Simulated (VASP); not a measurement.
# Os (P6_3/mmc) in VASP: notebook

The runs below take Os through single point, relaxation of shape and atoms at fixed volume, with PBEsol.

Everything below comes from runs of VASP 6.6.1. Logs are shortened: lines on timing, memory, paths and dates and some standing lists are left out, and cuts for length are marked.

## Step 1: The cell of the first run

Symmetry: P6_3/mmc, No. 194, hexagonal system. The conventional cell has a = 2.742 Å, b = 2.742 Å, c = 4.326 Å, α = 90.00°, β = 90.00°, γ = 120.00°. Within 3.5 Å of Os (site symmetry -6m2) lie 12 Os at 2.68 to 2.74 Å.

## Step 2: Single point, PBEsol (14.08 Å³/atom)

INCAR

```
PREC = Accurate
ENCUT = 520
EDIFF = 1E-7
ISMEAR = 1
SIGMA = 0.2
LREAL = F
LASPH = T
NELM = 60
ALGO = Fast
ISIF = 2
LWAVE = F
LCHARG = F
GGA = PS
NBANDS = 15
```

KPOINTS

```
Automatic mesh
0
Gamma
  21 21 12
```

POSCAR

```
Os
1.0
    2.7420033871      0.0000000000      0.0000000000
   -1.3710016936      2.3746445905      0.0000000000
    0.0000000000      0.0000000000      4.3262677294
Os
2
Direct
    0.3333333333      0.6666666667      0.2500000000
    0.6666666667      0.3333333333      0.7500000000
```

Potentials or basis: VASP PAW PBE potentials, release 64 (Os).

Launch:

```bash
cat potpaw_PBE.64/Os/POTCAR > POTCAR
mpirun -np 1 vasp_std > vasp.out
```

OUTCAR:

```text
PREC = Accurate
   ENCUT = 520
   EDIFF = 1E-7
   ISMEAR = 1
   LREAL = F
   LASPH = T
   NELM = 60
   ISIF = 2
   GGA = PS

 ion  position               nearest neighbor table
   1  0.333  0.667  0.250-   2 2.68   2 2.68   2 2.68   2 2.68   2 2.68   2 2.68
   2  0.667  0.333  0.750-   1 2.68   1 2.68   1 2.68   1 2.68   1 2.68   1 2.68

  LATTYP: Found a hexagonal cell.
 ALAT       =     2.7420033871
 C/A-ratio  =     1.5777762164

  Lattice vectors:

 A1 = (   2.7420033871,   0.0000000000,   0.0000000000)
 A2 = (  -1.3710016936,   2.3746445905,   0.0000000000)
 A3 = (   0.0000000000,   0.0000000000,   4.3262677294)

Analysis of symmetry for initial positions (statically):
=====================================================================
 Subroutine PRICEL returns:
 Original cell was already a primitive cell.

 Routine SETGRP: Setting up the symmetry group for a
 hexagonal supercell.

 Subroutine GETGRP returns: Found 24 space group operations
 (whereof 12 operations were pure point group operations)
 out of a pool of 24 trial point group operations.

The static configuration has the point symmetry D_3d.
 The point group associated with its full space group is D_6h.

Analysis of symmetry for dynamics (positions and initial velocities):
=====================================================================
 Subroutine PRICEL returns:
 Original cell was already a primitive cell.

 Routine SETGRP: Setting up the symmetry group for a
 hexagonal supercell.

 Subroutine GETGRP returns: Found 24 space group operations
 (whereof 12 operations were pure point group operations)
 out of a pool of 24 trial point group operations.

The dynamic configuration has the point symmetry D_3d.
 The point group associated with its full space group is D_6h.

 Subroutine INISYM returns: Found 24 space group operations
 (whereof 12 operations are pure point group operations),
 and found     1 'primitive' translations

----------------------------------------------------------------------------------------

                                     Primitive cell

  volume of cell :      28.1696

  direct lattice vectors                    reciprocal lattice vectors
     2.742003387  0.000000000  0.000000000     0.364696851  0.210557825  0.000000000
    -1.371001694  2.374644590  0.000000000     0.000000000  0.421115650  0.000000000
     0.000000000  0.000000000  4.326267729     0.000000000  0.000000000  0.231146120

  length of vectors
     2.742003387  2.742003387  4.326267729     0.421115650  0.421115650  0.231146120

  position of ions in fractional coordinates (direct lattice)
     0.333333333  0.666666667  0.250000000
     0.666666667  0.333333333  0.750000000

  ion indices of the primitive-cell ions
   primitive index   ion index
                 1           1
                 2           2

----------------------------------------------------------------------------------------

 KPOINTS: Automatic mesh

Automatic generation of k-mesh.
 Grid dimensions read from file:
 generate k-points for:   21   21   12

 Generating k-lattice:

  Cartesian coordinates                     Fractional coordinates (reciprocal lattice)
     0.017366517  0.010026563  0.000000000     0.047619048  0.000000000  0.000000000
     0.000000000  0.020053126  0.000000000     0.000000000  0.047619048  0.000000000
     0.000000000  0.000000000  0.019262177     0.000000000  0.000000000  0.083333333

  Length of vectors
     0.020053126  0.020053126  0.019262177

  Shift w.r.t. Gamma in fractional coordinates (k-lattice)
     0.000000000  0.000000000  0.000000000

 Subroutine IBZKPT returns following result:
 ===========================================

 Found    336 irreducible k-points:

 Following reciprocal coordinates:
            Coordinates               Weight
  0.000000  0.000000  0.000000      1.000000
  0.047619  0.000000  0.000000      6.000000
  0.095238  0.000000  0.000000      6.000000
  0.142857  0.000000  0.000000      6.000000
  0.190476  0.000000  0.000000      6.000000
  0.238095  0.000000  0.000000      6.000000
[... 16 lines left out ...]
  0.142857  0.095238  0.000000     12.000000
  0.190476  0.095238  0.000000     12.000000
 [... further k-points ...]
   k-points           NKPTS =    336   k-points in BZ     NKDIM =    336   number of bands    NBANDS=     15
   number of dos      NEDOS =    301   number of ions     NIONS =      2
   total plane-waves  NPLWV =  12800
   dimension x,y,z NGX =    20 NGY =   20 NGZ =   32
   dimension x,y,z NGXF=    40 NGYF=   40 NGZF=   64
   ions per type =               2
   NGX,Y,Z   is equivalent  to a cutoff of  12.13, 12.13, 12.30 a.u.
   NGXF,Y,Z  is equivalent  to a cutoff of  24.25, 24.25, 24.59 a.u.
 SYSTEM =  unknown system
   PREC   = accura    normal or accurate (medium, high low for compatibility)
   ISTART =      0    job   : 0-new  1-cont  2-samecut
   ICHARG =      2    charge: 1-file 2-atom 10-const
   ISPIN  =      1    spin polarized calculation?
   LNONCOLLINEAR =      F non collinear calculations
   LSORBIT =      F    spin-orbit coupling
   LASPH  =      T    aspherical Exc in radial PAW
   ENCUT  =  520.0 eV  38.22 Ry    6.18 a.u.   5.10  5.10  8.04*2*pi/ulx,y,z
   NELM   =     60;   NELMIN=  2; NELMDL= -5     # of ELM steps
   EDIFF  = 0.1E-06   stopping-criterion for ELM
   LREAL  =      F    real-space projection
   EDIFFG = 0.1E-05   stopping-criterion for IOM
   NSW    =      0    number of steps for IOM
   IBRION =     -1    ionic relax: 0-MD 1-quasi-New 2-CG
   NFREE  =      0    steps in history (QN), initial steepest desc. (CG)
   ISIF   =      2    stress and relaxation
   ISYM   =      2    0-nonsym 1-usesym 2-fastsym
   POTIM  = 0.5000    time-step for ionic-motion
   TEBEG  =    0.0;   TEEND  =   0.0 temperature during run
   PSTRESS=    0.0 pullay stress
   NELECT =      16.0000    total number of electrons
   NUPDOWN=      -1.0000    fix difference up-down
   EMIN   =  10.00;   EMAX   =-10.00  energy-range for DOS
   EFERMI =   0.00;   METHOD = LEGACY
   ISMEAR =     1;   SIGMA  =   0.20  broadening in eV -4-tet -1-fermi 0-gaus
   EFERMI_NEDOS =   21; number of points for ismear=-14 and -15
   IALGO  =     68    algorithm
   IMIX   =      4    mixing-type and parameters
     AMIX     =   0.40;   BMIX     =  1.00
     AMIX_MAG =   1.60;   BMIX_MAG =  1.00
  volume/ion in A,a.u.               =      14.08        95.05
  Fermi-wavevector in a.u.,A,eV,Ry     =   1.355777  2.562046 25.009282  1.838130
  Thomas-Fermi vector in A             =   2.482836
   LORBIT       =      0    0 simple, 1 ext, 2 COOP (PROOUT), +10 PAW based schemes
   GGA     = PS    functional components
   LHFCALC =     F    Hartree Fock is set to
   AEXX    =    0.0000 exact exchange contribution
   IVDW    =     0    specifies the selected vdW correction
   LEPSILON=     F    determine dielectric tensor
   LRPA    =     F    only Hartree local field effects (RPA)
 non-spin polarized calculation
 RMM-DIIS sequential band-by-band and
 Methfessel and Paxton  Order N= 1 SIGMA  =   0.20
  energy-cutoff  :      520.00
  volume of cell :       28.17
 maximum number of plane-waves:       780
   NGX = 11   NGY = 11   NGZ = 17

 number of electron      15.9999999 magnetization

 Free energy of the ion-electron system (eV)
  ---------------------------------------------------
  ext. energy  EPLUGINS =         0.00000000
  ---------------------------------------------------
  free energy    TOTEN  =       -24.47846211 eV

  energy without entropy =      -24.47701070  energy(sigma->0) =      -24.47797830

 E-fermi :   9.2178     XC(G=0): -14.1151

 val. band max:        9.2139232154   @ k =   0.1429   0.0000   0.3333
 cond. band min:       9.2213042166   @ k =   0.2857   0.0952   0.0000
 fundamental gap:      0.0073810012
 Fermi energy:         9.2177649229

 k-point     1 :       0.0000    0.0000    0.0000
  band No.  band energies     occupation
      1      -1.7291      2.00000
      2       1.4434      2.00000
      3       6.1610      2.00000
      4       6.1610      2.00000
      5       6.4308      2.00000
      6       7.0004      2.00000
      7       7.0004      2.00000
      8       7.6382      2.00000
      9       7.6382      2.00000
     10       9.2139      1.03292
     11      10.8750     -0.00000
     12      10.8750     -0.00000
     13      18.1773      0.00000
     14      23.2341      0.00000
     15      25.9844      0.00000

 k-point     2 :       0.0476    0.0000    0.0000
  band No.  band energies     occupation
      1      -1.6375      2.00000
      2       1.5254      2.00000
      3       5.9345      2.00000
      4       6.2415      2.00000
      5       6.6322      2.00000
      6       6.9439      2.00000
      7       7.0756      2.00000
      8       7.5323      2.00000
      9       7.5717      2.00000
     10       8.7332      2.00325
     11      10.9217     -0.00000
     12      11.4861     -0.00000
     13      18.1710      0.00000
     14      23.4250      0.00000
     15      26.1051      0.00000

 k-point     3 :       0.0952    0.0000    0.0000
  band No.  band energies     occupation
      1      -1.3680      2.00000
      2       1.7599      2.00000
      3       5.5824      2.00000
      4       6.4807      2.00000
      5       6.7589      2.00000
      6       6.9621      2.00000
      7       7.1137      2.00000
      8       7.2983      2.00000
      9       7.3901      2.00000
     10       8.1192      2.00000
     11      11.0454     -0.00000
     12      12.5967     -0.00000
     13      18.1413      0.00000
     14      23.9600      0.00000
     15      26.4369      0.00000
[... 343 lines left out ...]
 k-point    23 :       0.1429    0.0952    0.0000
  band No.  band energies     occupation
      1      -0.1361      2.00000
      2       2.6878      2.00000
      3       4.6830      2.00000
      4       5.3775      2.00000
      5       6.2968      2.00000
      6       6.4670      2.00000
      7       7.6496      2.00000
      8       7.6608      2.00000
      9       7.7286      2.00000
     10       8.5643      2.00004
     11      11.3563     -0.00000
     12      15.6026      0.00000
     13      17.8928      0.00000
     14      24.9104      0.00000
     15      25.9232      0.00000

 k-point    24 :       0.1905    0.0952    0.0000
  band No.  band energies     occupation
      1       0.4993      2.00000
      2       2.9620      2.00000
      3       4.5117      2.00000
      4       4.6975      2.00000
      5       6.2010      2.00000
      6       6.2062      2.00000
      7       7.4568      2.00000
      8       8.0618      2.00000
      9       8.4187      2.00000
     10       9.2533      0.70441
     11      11.4687     -0.00000
     12      16.8146      0.00000
     13      17.7490      0.00000
     14      23.5184      0.00000
     15      24.8145      0.00000

 [... further k-points ...]

------------------------ aborting loop because EDIFF is reached ----------------------------------------

  FORCE on cell =-STRESS in cart. coord.  units (eV):
  Direction    XX          YY          ZZ          XY          YZ          ZX
  --------------------------------------------------------------------------------------
  -------------------------------------------------------------------------------------
  Total       -0.9630472     -0.9630472     -0.9656097      0.0000000      0.0000000     -0.0000000
  in kB      -54.7744666    -54.7744666    -54.9202101      0.0000000      0.0000000     -0.0000000
  external PRESSURE =     -54.8230478 kB  Pullay stress =       0.0000000 kB

 VOLUME and BASIS-vectors are now :
 -----------------------------------------------------------------------------
  energy-cutoff  :      520.00
  volume of cell :       28.17
      direct lattice vectors                 reciprocal lattice vectors
     2.742003387  0.000000000  0.000000000     0.364696851  0.210557825  0.000000000
    -1.371001694  2.374644590  0.000000000     0.000000000  0.421115650  0.000000000
     0.000000000  0.000000000  4.326267729     0.000000000  0.000000000  0.231146120

 POSITION                                       TOTAL-FORCE (eV/Angst)
 -----------------------------------------------------------------------------------
     -0.00000      1.58310      1.08157        -0.000000      0.000000      0.000000
      1.37100      0.79155      3.24470         0.000000     -0.000000      0.000000
 -----------------------------------------------------------------------------------
    total drift:                                0.000000     -0.000000     -0.000000

  FREE ENERGIE OF THE ION-ELECTRON SYSTEM (eV)
  ---------------------------------------------------
  free  energy   TOTEN  =       -24.4784621087 eV

  energy  without entropy=      -24.4770106958  energy(sigma->0) =      -24.47797830
```

It took 66 s on 1 thread of AMD EPYC 9R45 (Zen 5), shared host; peak memory 0.2 GiB.

What came out:

```
Free energy            : -24.4785 eV
Pressure               : -5.5 GPa
Band gap on the k mesh : zero (bands 8 and 9 overlap by 3.86 eV)
```

Caveat: the cell stands under tension; the PAW data sets were made with another functional, which shifts forces and pressure a little; spin-orbit coupling is left out, which moves the levels of the heavy elements.

## Step 3: Relaxation of shape and atoms at fixed volume, PBEsol (14.08 Å³/atom)

INCAR

```
SYSTEM = Os
PREC = Accurate
ENCUT = 600
EDIFF = 1E-7
ISMEAR = 1
SIGMA = 0.2
LREAL = .FALSE.
LASPH = .TRUE.
NELM = 60
ALGO = Fast
ISIF = 4
LWAVE = .FALSE.
LCHARG = .FALSE.
GGA = PS
IBRION = 2
NSW = 80
EDIFFG = -0.001
```

KPOINTS

```
Automatic mesh
0
G
  21 21 12
  0 0 0
```

POSCAR

```
Os
1.0
    2.7413264443      0.0000000000      0.0000000000
   -1.3706632222      2.3740583409      0.0000000000
    0.0000000000      0.0000000000      4.3284046491
Os
2
Direct
    0.3333333333      0.6666666667      0.2500000000
    0.6666666667      0.3333333333      0.7500000000
```

Potentials or basis: VASP PAW PBE potentials, release 64 (Os).

Launch:

```bash
cat potpaw_PBE.64/Os/POTCAR > POTCAR
mpirun -np 1 vasp_std > vasp.out
```

OUTCAR:

```text
SYSTEM = Os
   PREC = Accurate
   ENCUT = 600
   EDIFF = 1E-7
   ISMEAR = 1
   LREAL = .FALSE.
   LASPH = .TRUE.
   NELM = 60
   ISIF = 4
   GGA = PS
   IBRION = 2
   NSW = 80
   EDIFFG = -0.001

 ion  position               nearest neighbor table
   1  0.333  0.667  0.250-   2 2.68   2 2.68   2 2.68   2 2.68   2 2.68   2 2.68
   2  0.667  0.333  0.750-   1 2.68   1 2.68   1 2.68   1 2.68   1 2.68   1 2.68

  LATTYP: Found a hexagonal cell.
 ALAT       =     2.7413264443
 C/A-ratio  =     1.5789453526

  Lattice vectors:

 A1 = (   2.7413264443,   0.0000000000,   0.0000000000)
 A2 = (  -1.3706632222,   2.3740583409,   0.0000000000)
 A3 = (   0.0000000000,   0.0000000000,   4.3284046491)

Analysis of symmetry for initial positions (statically):
=====================================================================
[... 273 lines left out ...]
      6       7.0012      2.00000
      7       7.0012      2.00000
      8       7.6388      2.00000
      9       7.6388      2.00000
     10       9.2143      1.03646
     11      10.8760     -0.00000
     12      10.8760     -0.00000
[... 331 lines left out ...]
 k-point    24 :       0.1905    0.0952    0.0000
  band No.  band energies     occupation
      1       0.4995      2.00000
      2       2.9622      2.00000
      3       4.5122      2.00000
      4       4.6979      2.00000
      5       6.2016      2.00000
      6       6.2068      2.00000
      7       7.4574      2.00000
      8       8.0627      2.00000
      9       8.4195      2.00000
     10       9.2542      0.70444
     11      11.4698     -0.00000
     12      16.8154      0.00000

 [... further k-points ...]

------------------------ aborting loop because EDIFF is reached ----------------------------------------

  FORCE on cell =-STRESS in cart. coord.  units (eV):
  Direction    XX          YY          ZZ          XY          YZ          ZX
  --------------------------------------------------------------------------------------
  -------------------------------------------------------------------------------------
  Total       -0.9389044     -0.9389044     -0.9387343      0.0000000      0.0000000      0.0000000
  in kB      -53.4013149    -53.4013149    -53.3916411      0.0000000      0.0000000      0.0000000
  external PRESSURE =     -53.3980903 kB  Pullay stress =       0.0000000 kB
[... 17 lines left out ...]
  FREE ENERGIE OF THE ION-ELECTRON SYSTEM (eV)
  ---------------------------------------------------
  free  energy   TOTEN  =       -24.4794326994 eV

  energy  without entropy=      -24.4779818921  energy(sigma->0) =      -24.47894910

 reached required accuracy - stopping structural energy minimisation
```

OSZICAR:

```text
N       E                     dE             d eps       ncg     rms          rms(c)
DAV:   1     0.118410505048E+03    0.11841E+03   -0.83148E+03  8064   0.144E+03
DAV:   2    -0.168142010547E+02   -0.13522E+03   -0.12269E+03  8364   0.421E+02
DAV:   3    -0.257824225957E+02   -0.89682E+01   -0.80767E+01 10184   0.872E+01
DAV:   4    -0.260439075127E+02   -0.26148E+00   -0.25835E+00  8396   0.158E+01
[... 23 lines left out ...]
DAV:   1    -0.244794819248E+02   -0.87426E-04   -0.39026E-03  8244   0.550E-01    0.331E-02
RMM:   2    -0.244794438192E+02    0.38106E-04   -0.37994E-05  8064   0.788E-02    0.167E-02
RMM:   3    -0.244794325455E+02    0.11274E-04   -0.26247E-05  8080   0.401E-02    0.298E-03
RMM:   4    -0.244794326957E+02   -0.15020E-06   -0.23249E-06  8203   0.172E-02    0.143E-03
RMM:   5    -0.244794326994E+02   -0.37328E-08   -0.35190E-07  5912   0.454E-03
   3 F= -.24479433E+02 E0= -.24478949E+02  d E =-.189857E-04
```

It took 2.2 min on 1 thread of AMD EPYC 9R45 (Zen 5), shared host; peak memory 0.24 GiB.

Results:

```
Free energy               : -24.4794 eV
Energy gained by relaxing : 0.0 meV/atom
Ionic steps               : 3
Pressure after relaxing   : -5.3 GPa
Band gap on the k mesh    : zero (bands 8 and 9 overlap by 3.86 eV)
```

Final structure:
```cif
data_structure
_symmetry_space_group_name_H-M 'P 1'
_symmetry_Int_Tables_number 1
_cell_length_a 2.7420
_cell_length_b 2.7420
_cell_length_c 4.3262
_cell_angle_alpha 90.000
_cell_angle_beta 90.000
_cell_angle_gamma 120.000
_cell_volume 28.17
loop_
_atom_site_label
_atom_site_type_symbol
_atom_site_fract_x
_atom_site_fract_y
_atom_site_fract_z
_atom_site_occupancy
Os1 Os 0.33333 0.66667 0.25000 1
Os2 Os 0.66667 0.33333 0.75000 1
```

Caveat: the PAW data sets were made with another functional, which shifts forces and pressure a little; spin-orbit coupling is left out, which moves the levels of the heavy elements.
